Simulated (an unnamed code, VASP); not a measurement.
# Cross-check of Na8As8F47 (V_F hop (2.5 A)) between VASP and the unnamed code, part 2 of 2

Wanted: the spread between two codes on one cell, functional and k mesh. The unnamed-code run is a path of several images between two structures; VASP solves one of them, and the two are compared there.

VASP 6.6.1 and the unnamed code.

So far. Step 3 (VASP: single point, PBEsol, pair 1): The run ends at a pressure of 0.07 GPa, with forces up to 0.47 eV/Å.

### Step 5. The unnamed code: path of images, PBEsol

With cell and atoms fixed, the geometry can't cause a difference; cores, projectors, grids and the points listed under the comparison can.

The unnamed-code run is a path of several images between two structures; VASP solves one of them, and the two are compared there.

This is the run of step 2 again, met here at its other cell.

### Step 6. VASP: single point, PBEsol, pair 2

The same cell, functional and mesh now go to VASP, with its own data sets.

Input file INCAR:

```
SYSTEM = Na8As8F47
PREC = Accurate
ENCUT = 520
EDIFF = 1E-06
NELM = 120
ISMEAR = 0
SIGMA = 0.01
LREAL = Auto
ALGO = Normal
GGA = PS
NELECT = 424
NBANDS = 256
LORBIT = 11
LWAVE = .FALSE.
LCHARG = .FALSE.
ISIF = 2
ISYM = 0
LASPH = .TRUE.
GGA_COMPAT = .FALSE.
EFERMI = MIDGAP
```

Input file POSCAR:

```
Na8As8F47
1.0
    5.3804395856      3.1063982431      9.4577335090
   -5.3804395856      3.1063982431      9.4577335090
    0.0000000000     -6.2127964862      9.4577335090
Na As F
8 8 47
Direct
    0.2505005813      0.2493612692      0.2514809519
    0.2150645149      0.2315315709      0.7777987429
    0.2396098434      0.7628012955      0.2319226461
    0.2321643026      0.7663214015      0.7654675712
    0.7650518784      0.2297796289      0.2427800186
    0.7618373022      0.2334418143      0.7674053559
    0.7770641156      0.7729938162      0.2224597633
    0.7502580223      0.7483808522      0.7492569855
    0.9980481048      0.9994606288      0.0018769542
    0.0028456893      0.9955600392      0.5017140936
    0.9978567374      0.4994886129      0.0022458039
    0.9994460844      0.4999628093      0.4993504804
    0.4996966706      0.0017819636      0.9961035820
    0.4974388657      0.0011968845      0.5023440290
    0.5013493592      0.4974463324      0.0012324855
    0.5118305971      0.5288366426      0.4804160078
    0.1111912669      0.4472232902      0.3405323197
    0.4478291404      0.3392878232      0.1083407052
    0.3382959453      0.1093183719      0.4502752239
    0.3987766326      0.0582840073      0.1517533000
    0.0581758368      0.1522201973      0.3989465736
    0.1531060815      0.4006694969      0.0589505039
    0.1088215076      0.4383484862      0.8475616285
    0.3405776274      0.1106707619      0.9425316308
    0.3952528946      0.0555037029      0.6606090368
    0.9953012724      0.1843192855      0.9184226456
    0.1528810135      0.3924525168      0.5619084945
    0.1085589230      0.9430632285      0.3421578686
    0.4408040571      0.8457895542      0.1063405401
    0.3477043085      0.5950818655      0.4538486527
    0.3946138389      0.5550096553      0.1577242641
    0.0544345632      0.6573592775      0.3996775271
    0.1708617623      0.9312085583      0.0195514706
    0.0943445147      0.9838629126      0.8235166996
    0.4397739024      0.8447593995      0.6086264053
    0.3435203774      0.6013060059      0.9461129187
    0.4020992192      0.5440950521      0.6551407616
    0.0500957676      0.6593396682      0.8926397322
    0.1612975874      0.8865171420      0.5569037779
    0.5977611674      0.4395956520      0.3557887992
    0.9455842241      0.3394999166      0.1121850874
    0.8446338983      0.1041739532      0.4465581722
    0.9018856718      0.0149692918      0.1801309041
    0.5549084583      0.1577290149      0.3967192230
    0.6588484059      0.3936284406      0.0565626490
    0.6078229733      0.4401786785      0.8446293874
    0.9445681990      0.3425727768      0.5991460487
    0.8252442824      0.0674995043      0.9841329495
    0.8975279171      0.0479690795      0.6612304488
    0.5581759992      0.1580228210      0.8855591470
    0.6568143161      0.4003296966      0.5482088962
    0.5995983083      0.9477111289      0.3437355983
    0.0006725666      0.8146282883      0.0851544691
    0.8459711349      0.6077006405      0.4369503259
    0.8866037084      0.5606080399      0.1568723576
    0.5593342093      0.6834876339      0.3765936315
    0.6590639861      0.8936173120      0.0489709356
    0.6004806395      0.9452480085      0.8404667315
    0.9476402795      0.8387272454      0.6045858655
    0.8425177973      0.5982998335      0.9455892158
    0.8878155273      0.5525269377      0.6583633170
    0.5545724273      0.6558652661      0.8939777018
    0.6565401730      0.8929520832      0.5543944711
```

Input file KPOINTS:

```
Points of the shifted mesh
1
Reciprocal
 0.2500000000  0.2500000000  0.2500000000 1
```

PAW data sets: Na_pv, As and F (PBE family, release 64).

The run is started by

```bash
$ export OMP_NUM_THREADS=3
$ mpirun -np 1 vasp_std
```

The log of the run:

```text
[banner, memory and clock lines left out]
running    1 mpi-ranks, on    1 nodes
[...]
Offloading initialized ...    1 GPUs detected
[...]
[... a notice as in an earlier step ...]

 LDA part: xc-table for (Slater+PW92), standard interpolation
 POSCAR, INCAR and KPOINTS ok, starting setup
[...]
entering main loop
       N       E                     dE             d eps       ncg     rms          rms(c)
DAV:   1     0.463090656954E+04    0.46309E+04   -0.22263E+05   512   0.169E+03
DAV:   2     0.268554633631E+03   -0.43624E+04   -0.41872E+04   576   0.449E+02
DAV:   3    -0.297172648876E+03   -0.56573E+03   -0.55745E+03   568   0.182E+02
DAV:   4    -0.320907624574E+03   -0.23735E+02   -0.23431E+02   600   0.416E+01
DAV:   5    -0.321796907089E+03   -0.88928E+00   -0.88548E+00   600   0.816E+00BRMIX: very serious problems
 the old and the new charge density differ
 old charge density:   425.00000 new  424.00000
    0.368E+01
DAV:   6    -0.293291500213E+03    0.28505E+02   -0.98938E+01   592   0.214E+01    0.164E+01
DAV:   7    -0.292681527289E+03    0.60997E+00   -0.74270E+00   640   0.594E+00    0.695E+00
DAV:   8    -0.292372501779E+03    0.30903E+00   -0.57613E-01   600   0.233E+00    0.241E+00
DAV:   9    -0.292334277178E+03    0.38225E-01   -0.13621E-01   616   0.115E+00    0.505E-01
[...]
DAV:  17    -0.292322973476E+03    0.15482E-05   -0.80077E-06   584   0.109E-02    0.841E-03
DAV:  18    -0.292322972401E+03    0.10744E-05   -0.18105E-06   432   0.564E-03    0.413E-03
DAV:  19    -0.292322971666E+03    0.73558E-06   -0.65576E-07   368   0.518E-03
   1 F= -.29232297E+03 E0= -.29232297E+03  d E =0.000000E+00
```

Parts of OUTCAR (step 6):

```text
  Total       -0.1305717      0.8792699      0.5875330      0.4414068      0.7362043      0.2730840
  in kB       -0.2205700      1.4853184      0.9924979      0.7456523      1.2436429      0.4613108
  external PRESSURE =       0.7524154 kB  Pullay stress =       0.0000000 kB

 POSITION                                       TOTAL-FORCE (eV/Angst)
 -----------------------------------------------------------------------------------
      0.00613     -0.00963      7.10600         0.001293      0.002857     -0.000476
     -0.08860     -3.44500     11.58000         0.003048      0.007126      0.008845
     -2.81500      1.67300     11.67400         0.004002     -0.006122      0.004756
     -2.87400     -1.65400     16.68300         0.005157      0.001032     -0.004947
      2.88000      1.58200     11.70500        -0.006363     -0.002636      0.008319
      2.84300     -1.67600     16.67100        -0.004978      0.003266     -0.007104
      0.02190      3.43300     16.76400        -0.004277     -0.010263     -0.008922
      0.01010      0.00039     21.26000         0.001005      0.001806      0.000674
     -0.00760      6.19340     18.90966        -0.004995     -0.006705     -0.013300
     -5.34124     -0.01560     14.18773         0.008029     -0.006824     -0.026028
      2.68144      4.63740     14.18273         0.020505     -0.016337     -0.037895
      2.68744      1.55540     18.90373        -0.025901      0.024086      0.013290
      2.67900     -4.63080     14.16373        -0.008288      0.011702      0.001858
      2.67000     -1.57200      9.46700        -0.022684      0.005169      0.010349
[...]
-----------------------------------------------------------------------------------
    total drift:                               -0.012818     -0.021999     -0.001044

  FREE ENERGIE OF THE ION-ELECTRON SYSTEM (eV)
  ---------------------------------------------------
  free  energy   TOTEN  =      -292.3229716656 eV

  energy  without entropy=     -292.3229716656  energy(sigma->0) =     -292.32297167

[... 2 parts as in an earlier step ...]

[... 1 further part left out ...]
[key lines of the parts left out:]
E-fermi :  -1.6398
```

The run ends at a pressure of 0.08 GPa, with forces up to 0.49 eV/Å.

### Step 7. Side by side

Forces on 7 of the 63 atoms, those with the largest forces and the largest differences (eV/Å; atoms numbered as in POSCAR):

| atom | unnamed code x, y, z | VASP x, y, z |
| --- | --- | --- |
| F18 | 0.000, 0.000, 0.000 | 0.098, -0.240, -0.180 |
| F30 | -0.005, 0.005, 0.010 | -0.284, -0.017, -0.258 |
| F37 | 0.001, -0.004, -0.009 | -0.160, -0.332, 0.182 |
| F40 | -0.004, -0.012, -0.005 | 0.202, 0.153, -0.263 |
| F51 | -0.002, 0.003, 0.012 | 0.323, -0.079, 0.192 |
| F56 | -0.003, -0.002, -0.001 | -0.166, 0.374, 0.277 |
| F63 | 0.000, 0.000, 0.000 | 0.262, -0.036, 0.177 |

The forces differ by 153 meV/Å r.m.s., where the r.m.s. force is 0.002 eV/Å in the unnamed code and 0.153 eV/Å in VASP: the atoms lie near their places of rest in the unnamed code, so a percentage would say little (all taken over all components). The cell carries a charge of +1 e against a uniform background, so its pressure also hangs on how the neutralising background is counted, and in a defect's cell a gap may be the spacing between its levels.

### Step 8. The unnamed code: path of images, PBEsol

With cell and atoms fixed, the geometry can't cause a difference; cores, projectors, grids and the points listed under the comparison can.

The unnamed-code run is a path of several images between two structures; VASP solves one of them, and the two are compared there.

This is the run of step 2 again, met here at its other cell.

### Step 9. VASP: single point, PBEsol, pair 3

The same cell, functional and mesh now go to VASP, with its own data sets.

INCAR is that of step 6.

Input file POSCAR:

```
Na8As8F47
1.0
    5.3804395856      3.1063982431      9.4577335090
   -5.3804395856      3.1063982431      9.4577335090
    0.0000000000     -6.2127964862      9.4577335090
Na As F
8 8 47
Direct
    0.2503086014      0.2490782187      0.2518502488
    0.2155270562      0.2311763351      0.7776914374
    0.2404381672      0.7628861857      0.2327011693
    0.2293992511      0.7676452353      0.7679661247
    0.7655007314      0.2276264641      0.2432155276
    0.7618362340      0.2345558966      0.7658694075
    0.7769952130      0.7723115809      0.2232109012
    0.7500173762      0.7484896200      0.7493888639
    0.9978875150      0.9995360792      0.0019631510
    0.0025623514      0.9955183172      0.5023563542
    0.9968836083      0.4990730590      0.0030000854
    0.0000212044      0.5001662125      0.4994178258
    0.5000890759      0.0021743689      0.9955302386
    0.4968783018      0.0002646037      0.5028852716
    0.5011142354      0.4973227236      0.0016969516
    0.5118472558      0.5288904729      0.4804512523
    0.1117351744      0.4472096224      0.3406364814
    0.4474286712      0.3392590708      0.1087699269
    0.3377129412      0.1085495094      0.4508869554
    0.3988446615      0.0585378946      0.1514313837
    0.0576792947      0.1522812305      0.4000164841
    0.1521145442      0.4002355348      0.0598473354
    0.1076874204      0.4377719742      0.8486378262
    0.3409347881      0.1110279227      0.9419230428
    0.3950063628      0.0543278790      0.6611855238
    0.9954808435      0.1841271397      0.9197040232
    0.1536604001      0.3924884697      0.5618332900
    0.1081631941      0.9435967918      0.3425487020
    0.4413982689      0.8461979075      0.1052322415
    0.3504974591      0.6134871233      0.4411089305
    0.3942277458      0.5551811375      0.1579388749
    0.0551602971      0.6573415778      0.3997096280
    0.1705126655      0.9304877447      0.0203041803
    0.0943908119      0.9850243603      0.8231548234
    0.4389962675      0.8437959061      0.6092044642
    0.3434314802      0.6012171086      0.9461849796
    0.3994384735      0.5247070486      0.6606950727
    0.0496721498      0.6587301920      0.8932498919
    0.1608587300      0.8864500015      0.5579384438
    0.5858070250      0.4198354560      0.3790444514
    0.9442025618      0.3394192632      0.1132244688
    0.8443207545      0.1042325262      0.4472356773
    0.9014925581      0.0138327444      0.1808146966
    0.5546098457      0.1565011101      0.3970826711
    0.6585392940      0.3935051872      0.0573122150
    0.6078254335      0.4399952803      0.8450217927
    0.9452178401      0.3426648426      0.5993559440
    0.8253498361      0.0685343501      0.9834154843
    0.8972228372      0.0476639996      0.6620520757
    0.5583457297      0.1585642684      0.8852709035
    0.6642836426      0.4159767936      0.5385206370
    0.5988206734      0.9467476356      0.3443136572
    0.0003816581      0.8148949550      0.0840156414
    0.8466519885      0.6080097773      0.4371234048
    0.8853517917      0.5604712736      0.1576266392
    0.5597874430      0.6837550091      0.3753443547
    0.6592914012      0.8940305856      0.0486474475
    0.6011397365      0.9459071055      0.8396772055
    0.9475682186      0.8386551846      0.6048357209
    0.8417184307      0.5982439006      0.9461273147
    0.8885580976      0.5525260743      0.6585732123
    0.5544467137      0.6557395526      0.8943348625
    0.6561342549      0.8916168730      0.5549725300
```

KPOINTS is that of step 6.

The log of the run:

```text
[... set-up lines as in an earlier step ...]
 entering main loop
       N       E                     dE             d eps       ncg     rms          rms(c)
DAV:   1     0.462940294707E+04    0.46294E+04   -0.22267E+05   512   0.169E+03
DAV:   2     0.269434959536E+03   -0.43600E+04   -0.41867E+04   568   0.449E+02
DAV:   3    -0.296643252719E+03   -0.56608E+03   -0.55764E+03   568   0.183E+02
DAV:   4    -0.320904482399E+03   -0.24261E+02   -0.23934E+02   600   0.422E+01
DAV:   5    -0.321813390042E+03   -0.90891E+00   -0.90513E+00   600   0.822E+00BRMIX: very serious problems
 the old and the new charge density differ
 old charge density:   425.00000 new  424.00000
    0.368E+01
DAV:   6    -0.293333388094E+03    0.28480E+02   -0.98757E+01   600   0.214E+01    0.164E+01
DAV:   7    -0.292714860575E+03    0.61853E+00   -0.72842E+00   632   0.590E+00    0.694E+00
DAV:   8    -0.292406285840E+03    0.30857E+00   -0.55124E-01   600   0.235E+00    0.242E+00
DAV:   9    -0.292368497053E+03    0.37789E-01   -0.13972E-01   632   0.121E+00    0.510E-01
[...]
DAV:  17    -0.292357113655E+03    0.10822E-05   -0.47615E-06   528   0.887E-03    0.708E-03
DAV:  18    -0.292357112371E+03    0.12834E-05   -0.13650E-06   368   0.624E-03    0.318E-03
DAV:  19    -0.292357111903E+03    0.46807E-06   -0.92670E-07   384   0.461E-03
   1 F= -.29235711E+03 E0= -.29235711E+03  d E =0.000000E+00
```

Parts of OUTCAR (step 9):

```text
  Total        0.0335482      0.8955456      0.6681576      0.4935107      0.8970449      0.0548877
  in kB        0.0566717      1.5128123      1.1286941      0.8336695      1.5153452      0.0927198
  external PRESSURE =       0.8993927 kB  Pullay stress =       0.0000000 kB

 POSITION                                       TOTAL-FORCE (eV/Angst)
 -----------------------------------------------------------------------------------
      0.00662     -0.01340      7.10500        -0.001834     -0.000220     -0.000699
     -0.08420     -3.44400     11.58000         0.002467      0.013405      0.009998
     -2.81100      1.67100     11.69000         0.004715     -0.009069      0.012194
     -2.89600     -1.67400     16.69300         0.004071      0.000018     -0.005413
      2.89400      1.57400     11.69300        -0.002272     -0.006857      0.002276
      2.83700     -1.66300     16.66700        -0.009691      0.011831     -0.006645
      0.02520      3.42600     16.76400        -0.004134     -0.015121     -0.007724
      0.00822     -0.00084     21.26000         0.001211      0.004179     -0.001767
     -0.00887      6.19260     18.90967        -0.021124     -0.017638      0.011313
     -5.34254     -0.02060     14.19073         0.016269      0.003196     -0.003628
      2.67844      4.62840     14.17673         0.022301     -0.002020      0.035962
     -2.69100     -1.54900      9.45400         0.022596      0.010537      0.007456
      2.67900     -4.62480     14.16573        -0.034068     -0.004429      0.023120
      2.67200     -1.58000      9.45800         0.025892     -0.012090     -0.005160
[...]
-----------------------------------------------------------------------------------
    total drift:                               -0.000842     -0.013291     -0.000876

  FREE ENERGIE OF THE ION-ELECTRON SYSTEM (eV)
  ---------------------------------------------------
  free  energy   TOTEN  =      -292.3571119034 eV

  energy  without entropy=     -292.3571119034  energy(sigma->0) =     -292.35711190

[... 2 parts as in an earlier step ...]

[... 1 further part left out ...]
[key lines of the parts left out:]
E-fermi :  -1.5568
```

The run ends at a pressure of 0.09 GPa, with forces up to 0.51 eV/Å.

### Step 10. Differences

Forces on 7 of the 63 atoms, those with the largest forces and the largest differences (eV/Å; atoms numbered as in POSCAR):

| atom | unnamed code x, y, z | VASP x, y, z |
| --- | --- | --- |
| F30 | -0.014, 0.056, 0.016 | -0.304, 0.064, -0.228 |
| F37 | 0.034, -0.034, -0.039 | -0.121, -0.416, 0.121 |
| F40 | 0.004, -0.071, -0.007 | 0.239, 0.057, -0.311 |
| F51 | -0.014, 0.046, 0.025 | 0.324, -0.015, 0.245 |
| F56 | 0.002, 0.016, 0.002 | -0.161, 0.396, 0.276 |
| F58 | 0.001, 0.002, 0.002 | 0.149, 0.197, -0.183 |
| F60 | -0.002, -0.004, 0.000 | -0.248, 0.034, -0.193 |

The forces differ by 153 meV/Å r.m.s., where the r.m.s. force is 0.010 eV/Å in the unnamed code and 0.153 eV/Å in VASP: the atoms lie near their places of rest in the unnamed code, so a percentage would say little (all taken over all components). The cell carries a charge of +1 e against a uniform background, so its pressure also hangs on how the neutralising background is counted, and in a defect's cell a gap may be the spacing between its levels.

### Step 11. Summary of results

```yaml
r_m_s_force_difference_single_point_pbesol_pair_1: 152 meV/Å
r_m_s_force_difference_single_point_pbesol_pair_2: 153 meV/Å
r_m_s_force_difference_single_point_pbesol_pair_3: 153 meV/Å
```

**Reading.** The r.m.s. force difference is 153 meV/Å (single point, PBEsol, pair 2), beyond the 12 meV/Å picked in this series as the mark of a large difference. The data sets hold unlike numbers of valence electrons (520 in the unnamed code and 424 in VASP), so part of the differences may come from the potentials. What causes the difference of the single point, PBEsol, pair 1 pair stays open here. What causes the difference of the single point, PBEsol, pair 2 pair stays open here. What causes the difference of the single point, PBEsol, pair 3 pair stays open here. 4 further pairs of this series are not shown here. How closely two codes agree says nothing of how well the functional describes the real material.

[Lines on the potential files, build, host, timing and source positions are cut from VASP's logs without a mark.]

[Logs are printed without paths, hosts, clocks, repeated set-up lines and the standing remarks that a program may print on its own settings, such as how far it seeks lower states.]

[Hosts, paths, dates, database ids (printed as entryN), source tags and the programs' standing remarks are cut or masked in the printed files.]

[VASP runs that did not converge can be left out without a line of their own.]
